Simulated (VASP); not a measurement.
# SnF4 (I4/mmm) in VASP: further runs

The runs below take SnF4 through single point, with r2SCAN.

All numbers are computed with VASP 6.6.1; they aren't measurements. Logs are shortened: lines on timing, memory, paths and dates and some standing lists are left out, and cuts for length are marked.

## (1) The cell of the first run

It takes space group I4/mmm (No. 139, tetragonal). The conventional cell has a = 3.726 Å, b = 3.726 Å, c = 7.296 Å, α = 90.00°, β = 90.00°, γ = 90.00°. Within 2.3 Å of Sn (site symmetry 4/mmm) lie 6 F at 1.73 to 1.86 Å. F (site symmetry 4mm) has 1 Sn at 1.73 Å within 2.3 Å. F (site symmetry mmm) has 2 Sn at 1.86 Å and 12 F at 2.54 to 2.67 Å within 2.7 Å.

## (2) Single point, r2SCAN (strain -0.080 along x and y, -0.080 along z)

Contents of POSCAR:

```
SnF4
1.0
   -1.8630000000      1.8630000000      3.6478000000
    1.8630000000     -1.8630000000      3.6478000000
    1.8630000000      1.8630000000     -3.6478000000
Sn F
1 4
Direct
    0.0000000000      0.0000000000      0.0000000000
    0.2370000000      0.2370000000      0.0000000000
    0.7630000000      0.7630000000      0.0000000000
    0.5000000000      0.0000000000      0.5000000000
    0.0000000000      0.5000000000      0.5000000000
```

Contents of INCAR.step1:

```
SYSTEM = SnF4
PREC = Accurate
ENCUT = 520
ISMEAR = 0
SIGMA = 0.05
LREAL = .False.
LASPH = .True.
NELM = 100
NBANDS = 29
GGA = PE
ALGO = Normal
EDIFF = 1E-4
LWAVE = .True.
LCHARG = .False.
```

Contents of INCAR.step2:

```
SYSTEM = SnF4
PREC = Accurate
ENCUT = 520
EDIFF = 1E-7
ISMEAR = 0
SIGMA = 0.05
LREAL = .False.
LASPH = .True.
NELM = 100
ALGO = Normal
ISIF = 2
LWAVE = .False.
LCHARG = .True.
METAGGA = R2SCAN
LMIXTAU = .True.
LELF = .True.
LVHAR = .True.
NBANDS = 29
ISTART = 1
```

Contents of KPOINTS:

```
regular mesh
0
Gamma
  8 8 8
  0 0 0
```

Potentials or basis: VASP PAW PBE potentials, release 64 (Sn_d, F).

On the command line:

```bash
> cat potpaw_PBE.64/Sn_d/POTCAR potpaw_PBE.64/F/POTCAR > POTCAR
> cp INCAR.step1 INCAR
> mpirun -np 1 vasp_std > vasp.out
> cp INCAR.step2 INCAR
> mpirun -np 1 vasp_std > vasp.out
```

OUTCAR:

```text
SYSTEM = SnF4
   PREC = Accurate
   ENCUT = 520
   EDIFF = 1E-7
   ISMEAR = 0
   LREAL = .False.
   LASPH = .True.
   NELM = 100
   ISIF = 2
   METAGGA = R2SCAN
   ISTART = 1

 ion  position               nearest neighbor table
   1  0.000  0.000  0.000-   2 1.73   3 1.73   4 1.86   5 1.86   5 1.86   4 1.86
   2  0.237  0.237  0.000-   1 1.73
   3  0.763  0.763  0.000-   1 1.73
   4  0.500  0.000  0.500-   1 1.86   1 1.86
   5  0.000  0.500  0.500-   1 1.86   1 1.86

  LATTYP: Found a body centered tetragonal cell.
 ALAT       =     3.7260000000
 C/A-ratio  =     1.9580246914

  Lattice vectors:

 A1 = (  -1.8630000000,   1.8630000000,   3.6478000000)
 A2 = (   1.8630000000,  -1.8630000000,   3.6478000000)
 A3 = (   1.8630000000,   1.8630000000,  -3.6478000000)

Analysis of symmetry for initial positions (statically):
=====================================================================
 Subroutine PRICEL returns:
 Original cell was already a primitive cell.

 Routine SETGRP: Setting up the symmetry group for a
 body centered tetragonal supercell.

 Subroutine GETGRP returns: Found 16 space group operations
 (whereof 16 operations were pure point group operations)
 out of a pool of 16 trial point group operations.

The static configuration has the point symmetry D_4h.

Analysis of symmetry for dynamics (positions and initial velocities):
=====================================================================
 Subroutine PRICEL returns:
 Original cell was already a primitive cell.

 Routine SETGRP: Setting up the symmetry group for a
 body centered tetragonal supercell.

 Subroutine GETGRP returns: Found 16 space group operations
 (whereof 16 operations were pure point group operations)
 out of a pool of 16 trial point group operations.

The dynamic configuration has the point symmetry D_4h.

 Subroutine INISYM returns: Found 16 space group operations
 (whereof 16 operations are pure point group operations),
 and found     1 'primitive' translations

----------------------------------------------------------------------------------------

                                     Primitive cell

  volume of cell :      50.6427

  direct lattice vectors                    reciprocal lattice vectors
    -1.863000000  1.863000000  3.647800000     0.000000000  0.268384326  0.137068918
     1.863000000 -1.863000000  3.647800000     0.268384326  0.000000000  0.137068918
     1.863000000  1.863000000 -3.647800000     0.268384326  0.268384326  0.000000000

  length of vectors
     4.499775866  4.499775866  4.499775866     0.301360308  0.301360308  0.379552754

  position of ions in fractional coordinates (direct lattice)
     0.000000000  0.000000000  0.000000000
     0.237000000  0.237000000  0.000000000
     0.763000000  0.763000000  0.000000000
     0.500000000  0.000000000  0.500000000
     0.000000000  0.500000000  0.500000000

  ion indices of the primitive-cell ions
   primitive index   ion index
                 1           1
                 2           2
                 3           3
                 4           4
                 5           5

----------------------------------------------------------------------------------------

 KPOINTS: regular mesh

Automatic generation of k-mesh.
 Grid dimensions read from file:
 generate k-points for:    8    8    8

 Generating k-lattice:

  Cartesian coordinates                     Fractional coordinates (reciprocal lattice)
     0.000000000  0.033548041  0.017133615     0.125000000  0.000000000  0.000000000
     0.033548041  0.000000000  0.017133615     0.000000000  0.125000000  0.000000000
     0.033548041  0.033548041  0.000000000     0.000000000  0.000000000  0.125000000

  Length of vectors
     0.037670038  0.037670038  0.047444094

  Shift w.r.t. Gamma in fractional coordinates (k-lattice)
     0.000000000  0.000000000  0.000000000

 Subroutine IBZKPT returns following result:
 ===========================================

 Found     59 irreducible k-points:

 Following reciprocal coordinates:
            Coordinates               Weight
  0.000000  0.000000  0.000000      1.000000
  0.125000 -0.000000  0.000000      8.000000
  0.250000 -0.000000  0.000000      8.000000
  0.375000  0.000000  0.000000      8.000000
  0.500000 -0.000000  0.000000      4.000000
  0.125000  0.125000  0.000000      8.000000
[... 16 lines left out ...]
  0.250000  0.125000  0.125000     16.000000
  0.375000  0.125000  0.125000      8.000000
 [... further k-points ...]
   k-points           NKPTS =     59   k-points in BZ     NKDIM =     59   number of bands    NBANDS=     29
   number of dos      NEDOS =    301   number of ions     NIONS =      5
   total plane-waves  NPLWV =  46656
   dimension x,y,z NGX =    36 NGY =   36 NGZ =   36
   dimension x,y,z NGXF=    72 NGYF=   72 NGZF=   72
   ions per type =               1   4
   NGX,Y,Z   is equivalent  to a cutoff of  13.30, 13.30, 13.30 a.u.
   NGXF,Y,Z  is equivalent  to a cutoff of  26.60, 26.60, 26.60 a.u.
 SYSTEM =  SnF4
   PREC   = accura    normal or accurate (medium, high low for compatibility)
   ISTART =      1    job   : 0-new  1-cont  2-samecut
   ICHARG =      0    charge: 1-file 2-atom 10-const
   ISPIN  =      1    spin polarized calculation?
   LNONCOLLINEAR =      F non collinear calculations
   LSORBIT =      F    spin-orbit coupling
   LASPH  =      T    aspherical Exc in radial PAW
   ENCUT  =  520.0 eV  38.22 Ry    6.18 a.u.   8.37  8.37  8.37*2*pi/ulx,y,z
   NELM   =    100;   NELMIN=  2; NELMDL=  0     # of ELM steps
   EDIFF  = 0.1E-06   stopping-criterion for ELM
   LREAL  =      F    real-space projection
   EDIFFG = 0.1E-05   stopping-criterion for IOM
   NSW    =      0    number of steps for IOM
   IBRION =     -1    ionic relax: 0-MD 1-quasi-New 2-CG
   NFREE  =      0    steps in history (QN), initial steepest desc. (CG)
   ISIF   =      2    stress and relaxation
   ISYM   =      2    0-nonsym 1-usesym 2-fastsym
   POTIM  = 0.5000    time-step for ionic-motion
   TEBEG  =    0.0;   TEEND  =   0.0 temperature during run
   PSTRESS=    0.0 pullay stress
   NELECT =      42.0000    total number of electrons
   NUPDOWN=      -1.0000    fix difference up-down
   EMIN   =  10.00;   EMAX   =-10.00  energy-range for DOS
   EFERMI =   0.00;   METHOD = LEGACY
   ISMEAR =     0;   SIGMA  =   0.05  broadening in eV -4-tet -1-fermi 0-gaus
   EFERMI_NEDOS =   21; number of points for ismear=-14 and -15
   IALGO  =     38    algorithm
   IMIX   =      4    mixing-type and parameters
     AMIX     =   0.40;   BMIX     =  1.00
     AMIX_MAG =   1.60;   BMIX_MAG =  1.00
  volume/ion in A,a.u.               =      10.13        68.35
  Fermi-wavevector in a.u.,A,eV,Ry     =   1.538104  2.906595 32.188170  2.365764
  Thomas-Fermi vector in A             =   2.644519
   LORBIT       =      0    0 simple, 1 ext, 2 COOP (PROOUT), +10 PAW based schemes
   METAGGA = R2SCAN    functional components
   LHFCALC =     F    Hartree Fock is set to
   AEXX    =    0.0000 exact exchange contribution
   IVDW    =     0    specifies the selected vdW correction
   LEPSILON=     F    determine dielectric tensor
   LRPA    =     F    only Hartree local field effects (RPA)
 non-spin polarized calculation
 Gauss-broadening in eV      SIGMA  =   0.05
  energy-cutoff  :      520.00
  volume of cell :       50.64
 maximum number of plane-waves:      1378
 NGX is ok and might be reduce to    36
   NGX = 17   NGY = 17   NGZ = 17

 number of electron      41.9999997 magnetization

 Free energy of the ion-electron system (eV)
  ---------------------------------------------------
  ext. energy  EPLUGINS =         0.00000000
  ---------------------------------------------------
  free energy    TOTEN  =       -47.37308271 eV

  energy without entropy =      -47.37308271  energy(sigma->0) =      -47.37308271

 E-fermi :   2.2852     XC(G=0): -11.7899

 val. band max:        1.9607205597   @ k =   0.5000   0.5000   0.0000
 cond. band min:       8.9816785661   @ k =   0.0000   0.0000   0.0000
 fundamental gap:      7.0209580064
 Fermi energy:         2.2852432661

 k-point     1 :       0.0000    0.0000    0.0000
  band No.  band energies     occupation
      1     -22.9614      2.00000
      2     -22.8384      2.00000
      3     -21.8228      2.00000
      4     -19.6435      2.00000
      5     -16.4778      2.00000
      6     -16.3787      2.00000
[... 21 lines left out ...]
     28      20.6095      0.00000
     29      20.8473      0.00000

 k-point     2 :       0.1250   -0.0000    0.0000
  band No.  band energies     occupation
      1     -22.9167      2.00000
      2     -22.7632      2.00000
      3     -21.7974      2.00000
      4     -19.6820      2.00000
      5     -16.4878      2.00000
      6     -16.3879      2.00000
[... 21 lines left out ...]
     28      20.4148      0.00000
     29      20.9690      0.00000

 k-point     3 :       0.2500   -0.0000    0.0000
  band No.  band energies     occupation
      1     -22.8871      2.00000
      2     -22.4760      2.00000
      3     -21.7295      2.00000
      4     -19.7810      2.00000
      5     -16.5118      2.00000
      6     -16.4106      2.00000
[... 21 lines left out ...]
     28      20.6830      0.00000
     29      21.2510      0.00000

 k-point     4 :       0.3750    0.0000    0.0000
  band No.  band energies     occupation
      1     -22.8754      2.00000
      2     -22.1158      2.00000
      3     -21.6499      2.00000
      4     -19.8894      2.00000
      5     -16.5357      2.00000
      6     -16.4422      2.00000
[... 21 lines left out ...]
     28      21.3105      0.00000
     29      21.5730      0.00000

 k-point     5 :       0.5000   -0.0000    0.0000
  band No.  band energies     occupation
      1     -22.8719      2.00000
      2     -21.9416      2.00000
      3     -21.6128      2.00000
      4     -19.9375      2.00000
      5     -16.6933      2.00000
      6     -16.5455      2.00000
[... 21 lines left out ...]
     28      21.7463      0.00000
     29      21.9501      0.00000
[... 510 lines left out ...]
     28      20.8045      0.00000
     29      21.0144      0.00000

 k-point    22 :       0.1250    0.1250    0.1250
  band No.  band energies     occupation
      1     -22.4838      2.00000
      2     -22.4462      2.00000
      3     -21.6946      2.00000
      4     -19.8271      2.00000
      5     -16.5475      2.00000
      6     -16.4140      2.00000
[... 21 lines left out ...]
     28      20.3346      0.00000
     29      21.5763      0.00000

 k-point    23 :       0.2500    0.1250    0.1250
  band No.  band energies     occupation
      1     -22.4560      2.00000
      2     -22.1013      2.00000
      3     -21.6362      2.00000
      4     -19.9032      2.00000
      5     -16.6791      2.00000
      6     -16.5719      2.00000
[... 21 lines left out ...]
     28      20.6158      0.00000
     29      21.5306      0.00000

 k-point    24 :       0.3750    0.1250    0.1250
  band No.  band energies     occupation
      1     -22.4531      2.00000
      2     -21.9261      2.00000
      3     -21.6085      2.00000
      4     -19.9375      2.00000
      5     -16.9594      2.00000
      6     -16.5819      2.00000
[... 21 lines left out ...]
     28      21.0097      0.00000
     29      21.2671      0.00000

 [... further k-points ...]

------------------------ aborting loop because EDIFF is reached ----------------------------------------

  FORCE on cell =-STRESS in cart. coord.  units (eV):
  Direction    XX          YY          ZZ          XY          YZ          ZX
  --------------------------------------------------------------------------------------
  -------------------------------------------------------------------------------------
  Total       18.6935619     18.6935619     27.7855803      0.0000000      0.0000000      0.0000000
  in kB      591.4062679    591.4062679    879.0495058      0.0000000      0.0000000      0.0000000
  external PRESSURE =     687.2873472 kB  Pullay stress =       0.0000000 kB

 VOLUME and BASIS-vectors are now :
 -----------------------------------------------------------------------------
  energy-cutoff  :      520.00
  volume of cell :       50.64
      direct lattice vectors                 reciprocal lattice vectors
    -1.863000000  1.863000000  3.647800000     0.000000000  0.268384326  0.137068918
     1.863000000 -1.863000000  3.647800000     0.268384326  0.000000000  0.137068918
     1.863000000  1.863000000 -3.647800000     0.268384326  0.268384326  0.000000000

 POSITION                                       TOTAL-FORCE (eV/Angst)
 -----------------------------------------------------------------------------------
      0.00000      0.00000      0.00000        -0.000000     -0.000000      0.000000
      0.00000      0.00000      1.72906         0.000000      0.000000      7.492686
      0.00000      0.00000      5.56654         0.000000      0.000000     -7.492686
      0.00000      1.86300      0.00000        -0.000000     -0.000000      0.000000
      1.86300      0.00000      0.00000        -0.000000     -0.000000      0.000000
 -----------------------------------------------------------------------------------
    total drift:                                0.000000      0.000000     -0.000000

  FREE ENERGIE OF THE ION-ELECTRON SYSTEM (eV)
  ---------------------------------------------------
  free  energy   TOTEN  =       -47.3730827121 eV

  energy  without entropy=      -47.3730827121  energy(sigma->0) =      -47.37308271
```

Run time: 5.7 min. Hardware: 1 thread of Intel Xeon Platinum 8488C (Sapphire Rapids), shared host; peak memory 0.26 GiB.

Results:

| Quantity | Value |
| --- | --- |
| Free energy | -47.3731 eV |
| Pressure | 68.7 GPa |
| Largest force | 7.493 eV/Å |
| Band gap on the k mesh | 7.02 eV (least direct gap 7.47 eV) |

Forces in eV/Å, atoms in the order of the input:
```
Sn   0.000  0.000  0.000
F    0.000  0.000  7.493
F    0.000  0.000 -7.493
F    0.000  0.000  0.000
F    0.000  0.000  0.000
```

Caveat: the cell differs from its parent crystal (strain -0.080 along x and y, -0.080 along z); the cell stands under pressure; the PAW data sets were made with another functional, which shifts forces and pressure a little; spin-orbit coupling is left out, which moves the levels of the heavy elements.

(Continued in part 2 of 2.)
